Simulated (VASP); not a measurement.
# BaAlGe (P1) in VASP: further runs, part 2 of 3

VASP 6.6.1. The steps go on from the part before.

## Step 4: Single point, PBEsol

INCAR

```
SYSTEM = BaAlGe
PREC     = Accurate       ! precision mode
ENCUT    = 520            ! plane-wave cutoff, eV
EDIFF    = 1E-6           ! SCF threshold, eV
ISMEAR   = 0              ! smearing method
SIGMA    = 0.1            ! smearing width, eV
LREAL    = .FALSE.        ! projectors in reciprocal space
LASPH    = .TRUE.         ! aspherical terms in the spheres
NELM     = 100            ! most SCF steps
ALGO     = Normal         ! electronic algorithm
ISIF     = 2              ! what is computed and relaxed
LWAVE    = .FALSE.        ! write WAVECAR
LCHARG   = .TRUE.         ! write CHGCAR
GGA      = PS             ! functional
LELF     = .TRUE.         ! ELF
LVHAR    = .TRUE.       
NBANDS   = 20             ! bands
```

KPOINTS

```
Automatic mesh
0
G
  4 4 2
  0 0 0
```

POSCAR

```
BaAlGe
1.0
    4.3565624380     -0.0087235765      0.0086088914
   -2.1858360579      3.7681217009     -0.0434794471
    0.0103398215     -0.0543305631      5.1905193609
Ba Al Ge
1 1 1
Direct
    0.0194266372      0.0276933527     -0.0149817307
    0.6898229246      0.3379382973      0.5152002809
    0.3574131938      0.6960104617      0.5441350097
```

Potentials or basis: VASP PAW PBE potentials, release 64 (Ba_sv, Al, Ge_d).

Run with:

```console
> cat potpaw_PBE.64/Ba_sv/POTCAR potpaw_PBE.64/Al/POTCAR potpaw_PBE.64/Ge_d/POTCAR > POTCAR
> mpirun -np 1 vasp_std > vasp.out
```

OUTCAR:

```text
SYSTEM = BaAlGe
   PREC = Accurate
   ENCUT = 520
   EDIFF = 1E-6
   ISMEAR = 0
   LREAL = .FALSE.
   LASPH = .TRUE.
   NELM = 100
   ISIF = 2
   GGA = PS

 ion  position               nearest neighbor table
   1  0.019  0.028  0.985-   3 3.37   3 3.39   3 3.44   2 3.46   2 3.52   2 3.53   2 3.64   2 3.72
                             3 3.80   2 3.82
   2  0.690  0.338  0.515-   3 2.42   3 2.52   3 2.61   1 3.46   1 3.52   1 3.53   1 3.64   1 3.72
                             1 3.82
   3  0.357  0.696  0.544-   2 2.42   2 2.52   2 2.61   1 3.37   1 3.39   1 3.44   1 3.80

  LATTYP: Found a triclinic cell.
 ALAT       =     4.3564332759
 B/A-ratio  =     0.9965118821
 C/A-ratio  =     1.1915284061
 COS(alpha) =     0.0160997883
 COS(beta)  =     0.0200326153
 COS(gamma) =     0.4982222169

  Lattice vectors:

 A1 = (  -2.1858360579,   3.7681217009,  -0.0434794471)
 A2 = (   2.1707263801,   3.7593981244,  -0.0348705557)
 A3 = (  -0.0103398215,   0.0543305631,  -5.1905193609)

Analysis of symmetry for initial positions (statically):
=====================================================================
 Subroutine PRICEL returns:
 Original cell was already a primitive cell.

 Routine SETGRP: Setting up the symmetry group for a
 triclinic supercell.

 Subroutine GETGRP returns: Found  1 space group operations
 (whereof  1 operations were pure point group operations)
 out of a pool of  2 trial point group operations.

The static configuration has the point symmetry C_1 .

Analysis of symmetry for dynamics (positions and initial velocities):
=====================================================================
 Subroutine PRICEL returns:
 Original cell was already a primitive cell.

 Routine SETGRP: Setting up the symmetry group for a
 triclinic supercell.

 Subroutine GETGRP returns: Found  1 space group operations
 (whereof  1 operations were pure point group operations)
 out of a pool of  2 trial point group operations.
[... 114 lines left out ...]
   EFERMI_NEDOS =   21; number of points for ismear=-14 and -15
   IALGO  =     38    algorithm
   IMIX   =      4    mixing-type and parameters
     AMIX     =   0.40;   BMIX     =  1.00
     AMIX_MAG =   1.60;   BMIX_MAG =  1.00
  volume/ion in A,a.u.               =      28.37       191.43
  Fermi-wavevector in a.u.,A,eV,Ry     =   1.116574  2.110019 16.962888  1.246737
  Thomas-Fermi vector in A             =   2.253189
   LORBIT       =      0    0 simple, 1 ext, 2 COOP (PROOUT), +10 PAW based schemes
   GGA     = PS    functional components
   LHFCALC =     F    Hartree Fock is set to
   AEXX    =    0.0000 exact exchange contribution
   IVDW    =     0    specifies the selected vdW correction
   LEPSILON=     F    determine dielectric tensor
   LRPA    =     F    only Hartree local field effects (RPA)
 non-spin polarized calculation
 Gauss-broadening in eV      SIGMA  =   0.10
  energy-cutoff  :      520.00
  volume of cell :       85.10
 maximum number of plane-waves:      2302
   NGX = 17   NGY = 17   NGZ = 19

 number of electron      26.9999996 magnetization

 Free energy of the ion-electron system (eV)
  ---------------------------------------------------
  ext. energy  EPLUGINS =         0.00000000
  ---------------------------------------------------
  free energy    TOTEN  =       -12.46962945 eV

  energy without entropy =      -12.45958216  energy(sigma->0) =      -12.46460580

 E-fermi :   4.0837     XC(G=0):  -9.3695

 val. band max:        4.0759484569   @ k =   0.2500   0.0000   0.0000
 cond. band min:       4.1250473841   @ k =   0.0000   0.2500   0.0000
 fundamental gap:      0.0490989272
 Fermi energy:         4.0836782169

 k-point     1 :       0.0000    0.0000    0.0000
  band No.  band energies     occupation
      1     -23.8584      2.00000
      2     -20.0935      2.00000
      3     -20.0853      2.00000
      4     -20.0792      2.00000
      5     -20.0742      2.00000
      6     -20.0696      2.00000
[... 449 lines left out ...]
     19       9.4927      0.00000
     20       9.8538      0.00000

------------------------ aborting loop because EDIFF is reached ----------------------------------------

  FORCE on cell =-STRESS in cart. coord.  units (eV):
  Direction    XX          YY          ZZ          XY          YZ          ZX
  --------------------------------------------------------------------------------------
  -------------------------------------------------------------------------------------
  Total       -0.2514853      0.7008147     -0.8480309      0.2430014      0.1820532      0.0545202
  in kB       -4.7347517     13.1943458    -15.9660075      4.5750253      3.4275437      1.0264595
  external PRESSURE =      -2.5021378 kB  Pullay stress =       0.0000000 kB

 VOLUME and BASIS-vectors are now :
 -----------------------------------------------------------------------------
  energy-cutoff  :      520.00
  volume of cell :       85.10
      direct lattice vectors                 reciprocal lattice vectors
     4.356562438 -0.008723576  0.008608891     0.229803875  0.133316916  0.000937681
    -2.185836058  3.768121701 -0.043479447     0.000526587  0.265721757  0.002780332
     0.010339822 -0.054330563  5.190519361    -0.000376737  0.002004756  0.192680683

 POSITION                                       TOTAL-FORCE (eV/Angst)
 -----------------------------------------------------------------------------------
      0.03429      0.05067      5.11172         0.103275     -0.053715      0.679722
      2.27191      1.23938      2.66540        -0.386859      0.811851     -0.277019
      0.04135      2.58997      2.79716         0.283584     -0.758136     -0.402703
 -----------------------------------------------------------------------------------
    total drift:                               -0.000080     -0.000695      0.000633

  FREE ENERGIE OF THE ION-ELECTRON SYSTEM (eV)
  ---------------------------------------------------
  free  energy   TOTEN  =       -12.4696294458 eV

  energy  without entropy=      -12.4595821636  energy(sigma->0) =      -12.46460580
```

OSZICAR:

```text
N       E                     dE             d eps       ncg     rms          rms(c)
DAV:   1     0.208431045138E+03    0.20843E+03   -0.12633E+04   928   0.213E+03
DAV:   2     0.122051078105E+02   -0.19623E+03   -0.18923E+03   876   0.547E+02
DAV:   3    -0.117238049300E+02   -0.23929E+02   -0.23744E+02   956   0.122E+02
DAV:   4    -0.126783204870E+02   -0.95452E+00   -0.95278E+00  1064   0.251E+01
DAV:   5    -0.127104496007E+02   -0.32129E-01   -0.32125E-01  1168   0.452E+00    0.449E+00
DAV:   6    -0.125161535075E+02    0.19430E+00   -0.30393E-01  1032   0.259E+00    0.263E+00
DAV:   7    -0.124711959169E+02    0.44958E-01   -0.18567E-01   936   0.276E+00    0.608E-01
DAV:   8    -0.124697151129E+02    0.14808E-02   -0.26859E-02  1012   0.925E-01    0.113E-01
DAV:   9    -0.124696544725E+02    0.60640E-04   -0.25628E-03  1092   0.421E-01    0.615E-02
DAV:  10    -0.124696289795E+02    0.25493E-04   -0.24871E-04   908   0.895E-02    0.163E-02
DAV:  11    -0.124696304987E+02   -0.15192E-05   -0.47752E-05  1080   0.666E-02    0.857E-03
DAV:  12    -0.124696293922E+02    0.11065E-05   -0.48353E-06   824   0.115E-02    0.678E-03
DAV:  13    -0.124696294458E+02   -0.53587E-07   -0.67998E-07   548   0.752E-03
   1 F= -.12469629E+02 E0= -.12464606E+02  d E =-.100473E-01
```

stdout:

```text
POSCAR found type information on POSCAR BaAlGe
 POSCAR found :  3 types and       3 ions
 scaLAPACK will be used
 -----------------------------------------------------------------------------
|                                                                             |
|                                                                             |
|     You enforced a specific xc type in the INCAR file but a different       |
|     I HOPE YOU KNOW WHAT YOU ARE DOING!                                     |
|                                                                             |
 -----------------------------------------------------------------------------

 LDA part: xc-table for (Slater+PW92), standard interpolation
 POSCAR, INCAR and KPOINTS ok, starting setup
 FFT: planning ... GRIDC
 FFT: planning ... GRID_SOFT
 FFT: planning ... GRID
 WAVECAR not read
 entering main loop
```

Run time: 18 s. Hardware: 1 thread of Intel Xeon 6975P-C (Granite Rapids), shared host; peak memory 0.21 GiB.

What came out:

```yaml
Free_energy: -12.4696 eV
Pressure: -0.3 GPa
Largest_force: 0.941 eV/Å
```

Forces in eV/Å, atoms in the order of the input:
```
Ba   0.103 -0.054  0.680
Al  -0.387  0.812 -0.277
Ge   0.284 -0.758 -0.403
```

Caveat: the k points lie up to 0.61 Å⁻¹ apart; the PAW data sets were made with another functional, which shifts forces and pressure a little; spin-orbit coupling is left out, which moves the levels of the heavy elements.

## Step 5: Single point, PBEsol

INCAR

```
  PREC = Accurate
  ENCUT = 520
  EDIFF = 1E-6
  ISMEAR = 0
  SIGMA = 0.1
  LREAL = F
  LASPH = T
  NELM = 80
  ALGO = Normal
  ISIF = 2
  LWAVE = F
  LCHARG = T
  GGA = PS
  LELF = T
  LVHAR = T
  NBANDS = 20
```

KPOINTS

```
regular mesh
0
Gamma
  4 4 4
```

POSCAR is that of step 4.

Potentials or basis: VASP PAW PBE potentials, release 64 (Ba_sv, Al, Ge_d).

Run with:

```console
> cat potpaw_PBE.64/Ba_sv/POTCAR potpaw_PBE.64/Al/POTCAR potpaw_PBE.64/Ge_d/POTCAR > POTCAR
> mpirun -np 1 vasp_std > vasp.out
```

OUTCAR:

```text
PREC = Accurate
   ENCUT = 520
   EDIFF = 1E-6
   ISMEAR = 0
   LREAL = F
   LASPH = T
   NELM = 80
   ISIF = 2
   GGA = PS

 ion  position               nearest neighbor table
   1  0.019  0.028  0.985-   3 3.37   3 3.39   3 3.44   2 3.46   2 3.52   2 3.53   2 3.64   2 3.72
                             3 3.80   2 3.82
   2  0.690  0.338  0.515-   3 2.42   3 2.52   3 2.61   1 3.46   1 3.52   1 3.53   1 3.64   1 3.72
                             1 3.82
   3  0.357  0.696  0.544-   2 2.42   2 2.52   2 2.61   1 3.37   1 3.39   1 3.44   1 3.80

  LATTYP: Found a triclinic cell.
 ALAT       =     4.3564332759
 B/A-ratio  =     0.9965118821
 C/A-ratio  =     1.1915284061
 COS(alpha) =     0.0160997883
 COS(beta)  =     0.0200326153
 COS(gamma) =     0.4982222169

  Lattice vectors:

 A1 = (  -2.1858360579,   3.7681217009,  -0.0434794471)
 A2 = (   2.1707263801,   3.7593981244,  -0.0348705557)
 A3 = (  -0.0103398215,   0.0543305631,  -5.1905193609)

Analysis of symmetry for initial positions (statically):
=====================================================================
[... 166 lines left out ...]
 Free energy of the ion-electron system (eV)
  ---------------------------------------------------
  ext. energy  EPLUGINS =         0.00000000
  ---------------------------------------------------
  free energy    TOTEN  =       -12.42896353 eV

  energy without entropy =      -12.41891519  energy(sigma->0) =      -12.42393936

 E-fermi :   4.0034     XC(G=0):  -9.3647

 val. band max:        3.9517297570   @ k =   0.5000   0.2500   0.2500
 cond. band min:       4.0372624851   @ k =  -0.2500   0.2500   0.2500
 fundamental gap:      0.0855327281
 Fermi energy:         4.0034116369

 k-point     1 :       0.0000    0.0000    0.0000
  band No.  band energies     occupation
      1     -23.8471      2.00000
      2     -20.1175      2.00000
      3     -20.1124      2.00000
      4     -20.0997      2.00000
      5     -20.0928      2.00000
      6     -20.0901      2.00000
[... 541 lines left out ...]
     19       8.3225      0.00000
     20       8.7020      0.00000

 [... further k-points ...]
[... 5 lines left out ...]
  --------------------------------------------------------------------------------------
  -------------------------------------------------------------------------------------
  Total       -0.3403749      0.5789797     -0.6483728      0.2338890      0.1781338      0.0632149
  in kB       -6.4082909     10.9005395    -12.2070132      4.4034640      3.3537528      1.1901573
  external PRESSURE =      -2.5715882 kB  Pullay stress =       0.0000000 kB

 VOLUME and BASIS-vectors are now :
 -----------------------------------------------------------------------------
  energy-cutoff  :      520.00
  volume of cell :       85.10
      direct lattice vectors                 reciprocal lattice vectors
     4.356562438 -0.008723576  0.008608891     0.229803875  0.133316916  0.000937681
    -2.185836058  3.768121701 -0.043479447     0.000526587  0.265721757  0.002780332
     0.010339822 -0.054330563  5.190519361    -0.000376737  0.002004756  0.192680683

 POSITION                                       TOTAL-FORCE (eV/Angst)
 -----------------------------------------------------------------------------------
      0.03429      0.05067      5.11172         0.106885     -0.047569      0.604325
      2.27191      1.23938      2.66540        -0.392275      0.820932     -0.310094
      0.04135      2.58997      2.79716         0.285390     -0.773364     -0.294230
 -----------------------------------------------------------------------------------
    total drift:                               -0.000106     -0.000663      0.000467

  FREE ENERGIE OF THE ION-ELECTRON SYSTEM (eV)
  ---------------------------------------------------
  free  energy   TOTEN  =       -12.4289635256 eV

  energy  without entropy=      -12.4189151923  energy(sigma->0) =      -12.42393936
```

OSZICAR:

```text
N       E                     dE             d eps       ncg     rms          rms(c)
DAV:   1     0.210095680675E+03    0.21010E+03   -0.12498E+04  1676   0.211E+03
DAV:   2     0.130290411282E+02   -0.19707E+03   -0.19028E+03  1588   0.562E+02
DAV:   3    -0.116129319040E+02   -0.24642E+02   -0.24427E+02  1704   0.122E+02
DAV:   4    -0.126293664013E+02   -0.10164E+01   -0.10142E+01  1880   0.260E+01
DAV:   5    -0.126642939117E+02   -0.34928E-01   -0.34917E-01  2052   0.479E+00    0.449E+00
DAV:   6    -0.124746969087E+02    0.18960E+00   -0.29202E-01  1888   0.260E+00    0.263E+00
DAV:   7    -0.124303618726E+02    0.44335E-01   -0.17210E-01  1764   0.277E+00    0.600E-01
DAV:   8    -0.124289524932E+02    0.14094E-02   -0.22083E-02  1856   0.828E-01    0.107E-01
DAV:   9    -0.124289483995E+02    0.40937E-05   -0.13631E-03  1932   0.320E-01    0.595E-02
DAV:  10    -0.124289630200E+02   -0.14621E-04   -0.95341E-05  1756   0.907E-02    0.186E-02
DAV:  11    -0.124289639176E+02   -0.89758E-06   -0.24178E-05  1948   0.529E-02    0.714E-03
DAV:  12    -0.124289635256E+02    0.39194E-06   -0.17950E-06  1376   0.833E-03
   1 F= -.12428964E+02 E0= -.12423939E+02  d E =-.100483E-01
```

stdout:

```text
POSCAR found type information on POSCAR BaAlGe
 POSCAR found :  3 types and       3 ions
 scaLAPACK will be used
 -----------------------------------------------------------------------------
|                                                                             |
|                                                                             |
|     You enforced a specific xc type in the INCAR file but a different       |
|     I HOPE YOU KNOW WHAT YOU ARE DOING!                                     |
|                                                                             |
 -----------------------------------------------------------------------------

 LDA part: xc-table for (Slater+PW92), standard interpolation
 POSCAR, INCAR and KPOINTS ok, starting setup
 FFT: planning ... GRIDC
 FFT: planning ... GRID_SOFT
 FFT: planning ... GRID
 WAVECAR not read
 entering main loop
```

Run time: 26 s. Hardware: 1 thread of Intel Xeon 6975P-C (Granite Rapids), shared host; peak memory 0.23 GiB.

Results:

* Free energy: -12.4290 eV
* Pressure: -0.3 GPa
* Largest force: 0.961 eV/Å

Forces in eV/Å, atoms in the order of the input:
```
Ba   0.107 -0.048  0.604
Al  -0.392  0.821 -0.310
Ge   0.285 -0.773 -0.294
```

Stress tensor (GPa, compression positive):
```
-0.64  0.44  0.12
 0.44  1.09  0.34
 0.12  0.34 -1.22
```

Levels at points of the mesh, in eV from the Fermi level:
```tsv
k point	band 11	band 12	band 13	band 14	band 15	band 16	band 17	band 18
(0.00, 0.00, 0.00)	-1.62	-1.37	-0.98	-0.58	0.46	2.45	2.85	3.72
(0.50, 0.00, 0.00)	-5.64	-1.87	-1.74	-0.60	1.35	2.20	2.82	3.84
(0.00, 0.50, 0.00)	-5.78	-1.79	-1.65	-0.51	1.23	2.19	2.76	3.84
(0.50, 0.50, 0.00)	-5.47	-1.96	-1.82	-0.65	1.48	2.25	2.86	3.80
(0.00, 0.00, 0.50)	-3.54	-1.13	-0.68	0.50	1.30	1.70	2.16	2.28
(0.50, 0.00, 0.50)	-5.26	-2.33	-1.47	-0.55	0.94	3.20	4.00	5.12
(0.00, 0.50, 0.50)	-5.45	-2.28	-1.56	-0.49	1.11	3.16	4.07	5.20
(0.50, 0.50, 0.50)	-5.09	-2.40	-1.44	-0.58	0.87	3.20	3.97	5.11
```

Caveat: the k points lie up to 0.42 Å⁻¹ apart; the PAW data sets were made with another functional, which shifts forces and pressure a little; spin-orbit coupling is left out, which moves the levels of the heavy elements.

[end of part 2 of 3]
